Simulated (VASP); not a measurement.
# LaAlH6 (R-3m) in VASP: single point with PBEsol

Aim: the single point of LaAlH6 with PBEsol.

Everything below comes from runs of VASP 6.6.1. Logs are shortened: lines on timing, memory, paths and dates and some standing lists are left out, and cuts for length are marked.

### Step 1. The cell of the first run

Symmetry: R-3m, No. 166, trigonal system. Conventional cell: a = 6.441 Å, b = 6.441 Å, c = 6.252 Å, α = 90.00°, β = 90.00°, γ = 120.00°. Al (site symmetry -3m) has 6 H at 1.74 Å within 2.3 Å. H (site symmetry m) has 1 Al at 1.74 Å and 3 H at 2.21 to 2.30 Å within 2.3 Å. Within 3.2 Å of La (site symmetry -3m) lie 12 H at 2.39 to 2.41 Å and 2 Al at 3.13 Å.

### Step 2. Single point, PBEsol

Input file INCAR:

```
SYSTEM = LaAlH6
PREC     = Accurate       ! precision mode
ENCUT    = 500            ! plane-wave cutoff, eV
EDIFF    = 1E-6           ! SCF threshold, eV
ISMEAR   = 0              ! smearing method
SIGMA    = 0.02           ! smearing width, eV
LREAL    = .False.        ! projectors in reciprocal space
LASPH    = .True.         ! aspherical terms in the spheres
NELM     = 200            ! most SCF steps
ALGO     = Normal         ! electronic algorithm
ISIF     = 2              ! what is computed and relaxed
LWAVE    = .False.        ! write WAVECAR
LCHARG   = .False.        ! write CHGCAR
GGA      = PS             ! functional
NBANDS   = 20             ! bands
GGA_COMPAT= .False.      
LMAXMIX  = 6              ! l up to which the mixer works
```

Input file KPOINTS:

```
Automatic mesh
0
Gamma
  6 6 6
  0 0 0
```

Input file POSCAR:

```
LaAlH6
1.0
    3.2206055537      1.8594174817      2.0839376050
   -3.2206055537      1.8594174817      2.0839376050
    0.0000000000     -3.7188349684      2.0839376006
Al H La
1 6 1
Direct
    0.0000000000      0.0000000000      0.0000000000
    0.9406501421      0.2977095230      0.2977095230
    0.2977095230      0.9406501421      0.2977095230
    0.2977095230      0.2977095230      0.9406501421
    0.0593498579      0.7022904770      0.7022904770
    0.7022904770      0.0593498579      0.7022904770
    0.7022904770      0.7022904770      0.0593498579
    0.5000000000      0.5000000000      0.5000000000
```

Potentials or basis: VASP PAW PBE potentials, release 64 (Al, H, La).

The run is started by

```sh
> cat potpaw_PBE.64/Al/POTCAR potpaw_PBE.64/H/POTCAR potpaw_PBE.64/La/POTCAR > POTCAR
> mpirun -np 1 vasp_std > vasp.out
```

OUTCAR:

```text
SYSTEM = LaAlH6
   PREC = Accurate
   ENCUT = 500
   EDIFF = 1E-6
   ISMEAR = 0
   LREAL = .False.
   LASPH = .True.
   NELM = 200
   ISIF = 2
   GGA = PS

 ion  position               nearest neighbor table
   1  0.000  0.000  0.000-   4 1.74   7 1.74   2 1.74   5 1.74   6 1.74   3 1.74   8 3.13   8 3.13

   2  0.941  0.298  0.298-   1 1.74
   3  0.298  0.941  0.298-   1 1.74
   4  0.298  0.298  0.941-   1 1.74
   5  0.059  0.702  0.702-   1 1.74
   6  0.702  0.059  0.702-   1 1.74
   7  0.702  0.702  0.059-   1 1.74
   8  0.500  0.500  0.500-   1 3.13   1 3.13

  LATTYP: Found a trigonal (rhomboedric) cell.
 ALAT       =     4.2629249871
 COS(alpha) =    -0.1415362032

  Lattice vectors:

 A1 = (   3.2206055537,   1.8594174817,   2.0839376050)
 A2 = (  -3.2206055537,   1.8594174817,   2.0839376050)
 A3 = (   0.0000000000,  -3.7188349684,   2.0839376006)

Analysis of symmetry for initial positions (statically):
=====================================================================
 Subroutine PRICEL returns:
 Original cell was already a primitive cell.

 Routine SETGRP: Setting up the symmetry group for a
 trigonal (rhombohedral) supercell.

 Subroutine GETGRP returns: Found 12 space group operations
 (whereof 12 operations were pure point group operations)
 out of a pool of 12 trial point group operations.

The static configuration has the point symmetry D_3d.

Analysis of symmetry for dynamics (positions and initial velocities):
=====================================================================
 Subroutine PRICEL returns:
 Original cell was already a primitive cell.

 Routine SETGRP: Setting up the symmetry group for a
 trigonal (rhombohedral) supercell.

 Subroutine GETGRP returns: Found 12 space group operations
 (whereof 12 operations were pure point group operations)
 out of a pool of 12 trial point group operations.

The dynamic configuration has the point symmetry D_3d.

 Subroutine INISYM returns: Found 12 space group operations
 (whereof 12 operations are pure point group operations),
 and found     1 'primitive' translations

----------------------------------------------------------------------------------------

                                     Primitive cell

  volume of cell :      74.8773

  direct lattice vectors                    reciprocal lattice vectors
     3.220605554  1.859417482  2.083937605     0.155250307  0.089633806  0.159953606
    -3.220605554  1.859417482  2.083937605    -0.155250307  0.089633806  0.159953606
     0.000000000 -3.718834968  2.083937601     0.000000000 -0.179267613  0.159953605

  length of vectors
     4.262924987  4.262924987  4.262924987     0.240254101  0.240254101  0.240254101

  position of ions in fractional coordinates (direct lattice)
     0.000000000  0.000000000  0.000000000
     0.940650142  0.297709523  0.297709523
     0.297709523  0.940650142  0.297709523
     0.297709523  0.297709523  0.940650142
     0.059349858  0.702290477  0.702290477
     0.702290477  0.059349858  0.702290477
     0.702290477  0.702290477  0.059349858
     0.500000000  0.500000000  0.500000000

  ion indices of the primitive-cell ions
   primitive index   ion index
                 1           1
                 2           2
                 3           3
                 4           4
                 5           5
                 6           6
                 7           7
                 8           8

----------------------------------------------------------------------------------------

 KPOINTS: Automatic mesh

Automatic generation of k-mesh.
 Grid dimensions read from file:
 generate k-points for:    6    6    6

 Generating k-lattice:

  Cartesian coordinates                     Fractional coordinates (reciprocal lattice)
     0.025875051  0.014938968  0.026658934     0.166666667  0.000000000  0.000000000
    -0.025875051  0.014938968  0.026658934     0.000000000  0.166666667  0.000000000
     0.000000000 -0.029877935  0.026658934     0.000000000  0.000000000  0.166666667

  Length of vectors
     0.040042350  0.040042350  0.040042350

  Shift w.r.t. Gamma in fractional coordinates (k-lattice)
     0.000000000  0.000000000  0.000000000

 Subroutine IBZKPT returns following result:
 ===========================================

 Found     32 irreducible k-points:

 Following reciprocal coordinates:
            Coordinates               Weight
  0.000000  0.000000  0.000000      1.000000
  0.166667  0.000000 -0.000000      6.000000
  0.333333  0.000000  0.000000      6.000000
  0.500000  0.000000  0.000000      3.000000
  0.166667  0.166667 -0.000000      6.000000
  0.333333  0.166667  0.000000     12.000000
[... 16 lines left out ...]
  0.500000  0.500000  0.166667      6.000000
 -0.333333  0.500000  0.166667     12.000000
 [... further k-points ...]
   k-points           NKPTS =     32   k-points in BZ     NKDIM =     32   number of bands    NBANDS=     20
   number of dos      NEDOS =    301   number of ions     NIONS =      8
   total plane-waves  NPLWV =  32768
   dimension x,y,z NGX =    32 NGY =   32 NGZ =   32
   dimension x,y,z NGXF=    64 NGYF=   64 NGZF=   64
   ions per type =               1   6   1
   NGX,Y,Z   is equivalent  to a cutoff of  12.48, 12.48, 12.48 a.u.
   NGXF,Y,Z  is equivalent  to a cutoff of  24.96, 24.96, 24.96 a.u.
 SYSTEM =  LaAlH6
   PREC   = accura    normal or accurate (medium, high low for compatibility)
   ISTART =      0    job   : 0-new  1-cont  2-samecut
   ICHARG =      2    charge: 1-file 2-atom 10-const
   ISPIN  =      1    spin polarized calculation?
   LNONCOLLINEAR =      F non collinear calculations
   LSORBIT =      F    spin-orbit coupling
   LASPH  =      T    aspherical Exc in radial PAW
   ENCUT  =  500.0 eV  36.75 Ry    6.06 a.u.   7.77  7.77  7.77*2*pi/ulx,y,z
   NELM   =    200;   NELMIN=  2; NELMDL= -5     # of ELM steps
   EDIFF  = 0.1E-05   stopping-criterion for ELM
   LREAL  =      F    real-space projection
   EDIFFG = 0.1E-04   stopping-criterion for IOM
   NSW    =      0    number of steps for IOM
   IBRION =     -1    ionic relax: 0-MD 1-quasi-New 2-CG
   NFREE  =      0    steps in history (QN), initial steepest desc. (CG)
   ISIF   =      2    stress and relaxation
   ISYM   =      2    0-nonsym 1-usesym 2-fastsym
   POTIM  = 0.5000    time-step for ionic-motion
   TEBEG  =    0.0;   TEEND  =   0.0 temperature during run
   PSTRESS=    0.0 pullay stress
   NELECT =      20.0000    total number of electrons
   NUPDOWN=      -1.0000    fix difference up-down
   EMIN   =  10.00;   EMAX   =-10.00  energy-range for DOS
   EFERMI =   0.00;   METHOD = LEGACY
   ISMEAR =     0;   SIGMA  =   0.02  broadening in eV -4-tet -1-fermi 0-gaus
   EFERMI_NEDOS =   21; number of points for ismear=-14 and -15
   IALGO  =     38    algorithm
   IMIX   =      4    mixing-type and parameters
     AMIX     =   0.40;   BMIX     =  1.00
     AMIX_MAG =   1.60;   BMIX_MAG =  1.00
  volume/ion in A,a.u.               =       9.36        63.16
  Fermi-wavevector in a.u.,A,eV,Ry     =   1.054309  1.992356 15.123801  1.111568
  Thomas-Fermi vector in A             =   2.189465
   LORBIT       =      0    0 simple, 1 ext, 2 COOP (PROOUT), +10 PAW based schemes
   GGA     = PS    functional components
   LHFCALC =     F    Hartree Fock is set to
   AEXX    =    0.0000 exact exchange contribution
   IVDW    =     0    specifies the selected vdW correction
   LEPSILON=     F    determine dielectric tensor
   LRPA    =     F    only Hartree local field effects (RPA)
 non-spin polarized calculation
 Gauss-broadening in eV      SIGMA  =   0.02
  energy-cutoff  :      500.00
  volume of cell :       74.88
 maximum number of plane-waves:      1934
   NGX = 15   NGY = 15   NGZ = 15

 number of electron      20.0000004 magnetization

 Free energy of the ion-electron system (eV)
  ---------------------------------------------------
  ext. energy  EPLUGINS =         0.00000000
  ---------------------------------------------------
  free energy    TOTEN  =       -32.06258702 eV

  energy without entropy =      -32.06258702  energy(sigma->0) =      -32.06258702

 E-fermi :   3.9895     XC(G=0):  -9.7577

 val. band max:        3.8811246863   @ k =   0.5000   0.0000   0.0000
 cond. band min:       6.2219651626   @ k =   0.0000   0.0000   0.0000
 fundamental gap:      2.3408404763
 Fermi energy:         3.9894926892

 k-point     1 :       0.0000    0.0000    0.0000
  band No.  band energies     occupation
      1     -27.0724      2.00000
      2     -10.9637      2.00000
      3     -10.6955      2.00000
      4     -10.6955      2.00000
      5      -4.0089      2.00000
      6       1.4004      2.00000
[... 12 lines left out ...]
     19       8.2172      0.00000
     20       8.2172      0.00000

 k-point     2 :       0.1667    0.0000   -0.0000
  band No.  band energies     occupation
      1     -27.0673      2.00000
      2     -11.0117      2.00000
      3     -10.7622      2.00000
      4     -10.6899      2.00000
      5      -3.6901      2.00000
      6       0.8649      2.00000
[... 12 lines left out ...]
     19       8.3060      0.00000
     20       8.6162      0.00000
[... 465 lines left out ...]
      3     -11.1307      2.00000
      4     -10.8016      2.00000
      5      -2.2740      2.00000
      6       0.5986      2.00000
[... 12 lines left out ...]
     19       8.8744      0.00000
     20       9.4772      0.00000

 k-point    24 :      -0.3333    0.5000    0.1667
  band No.  band energies     occupation
      1     -27.0332      2.00000
      2     -11.1909      2.00000
      3     -11.0416      2.00000
      4     -10.8073      2.00000
      5      -2.0281      2.00000
      6      -0.0357      2.00000
[... 12 lines left out ...]
     19       8.5369      0.00000
     20       9.4992      0.00000

 [... further k-points ...]

------------------------ aborting loop because EDIFF is reached ----------------------------------------

  FORCE on cell =-STRESS in cart. coord.  units (eV):
  Direction    XX          YY          ZZ          XY          YZ          ZX
  --------------------------------------------------------------------------------------
  -------------------------------------------------------------------------------------
  Total       -0.1075170     -0.1075170     -0.1121805      0.0000000      0.0000000     -0.0000000
  in kB       -2.3005799     -2.3005799     -2.4003668      0.0000000      0.0000000     -0.0000000
  external PRESSURE =      -2.3338422 kB  Pullay stress =       0.0000000 kB

 VOLUME and BASIS-vectors are now :
 -----------------------------------------------------------------------------
  energy-cutoff  :      500.00
  volume of cell :       74.88
      direct lattice vectors                 reciprocal lattice vectors
     3.220605554  1.859417482  2.083937605     0.155250307  0.089633806  0.159953606
    -3.220605554  1.859417482  2.083937605    -0.155250307  0.089633806  0.159953606
     0.000000000 -3.718834968  2.083937601     0.000000000 -0.179267613  0.159953605

 POSITION                                       TOTAL-FORCE (eV/Angst)
 -----------------------------------------------------------------------------------
      0.00000      0.00000      0.00000         0.000000      0.000000     -0.000000
      2.07066      1.19550      3.20107        -0.002529     -0.001460      0.002795
     -2.07066      1.19550      3.20107         0.002529     -0.001460      0.002795
      0.00000     -2.39099      3.20107         0.000000      0.002920      0.002795
     -2.07066     -1.19550      3.05074         0.002529      0.001460     -0.002795
      2.07066     -1.19550      3.05074        -0.002529      0.001460     -0.002795
      0.00000      2.39099      3.05074         0.000000     -0.002920     -0.002795
      0.00000     -0.00000      3.12591        -0.000000      0.000000     -0.000000
 -----------------------------------------------------------------------------------
    total drift:                                0.000000      0.000000     -0.000000

  FREE ENERGIE OF THE ION-ELECTRON SYSTEM (eV)
  ---------------------------------------------------
  free  energy   TOTEN  =       -32.0625870166 eV

  energy  without entropy=      -32.0625870166  energy(sigma->0) =      -32.06258702
```

Wall time 35 s (1 thread of Intel Xeon (Emerald Rapids), shared host); peak memory 0.21 GiB.

Results:

```
Free energy            : -32.0626 eV
Pressure               : -0.2 GPa
Largest force          : 0.004 eV/Å
Band gap on the k mesh : 2.34 eV (least direct gap 2.93 eV)
```

Forces in eV/Å, atoms in the order of the input:
```
Al   0.000  0.000  0.000
H   -0.003 -0.001  0.003
H    0.003 -0.001  0.003
H    0.000  0.003  0.003
H    0.003  0.001 -0.003
H   -0.003  0.001 -0.003
H    0.000 -0.003 -0.003
La   0.000  0.000  0.000
```

Levels at points of the mesh, in eV from the valence-band top:
```tsv
k point	band 8	band 9	band 10	band 11	band 12	band 13
(0.00, 0.00, 0.00)	-1.72	-1.72	-1.56	2.34	3.74	3.85
(0.50, 0.00, 0.00)	-2.77	-0.35	0.00	3.07	3.41	3.72
(0.50, 0.50, 0.00)	-2.91	-1.26	-0.67	2.39	3.47	3.54
(0.50, 0.50, 0.50)	-3.43	-1.40	-1.40	3.26	3.93	3.93
```

Caveat: the PAW data sets were made with another functional, which shifts forces and pressure a little; spin-orbit coupling is left out, which moves the levels of the heavy elements.
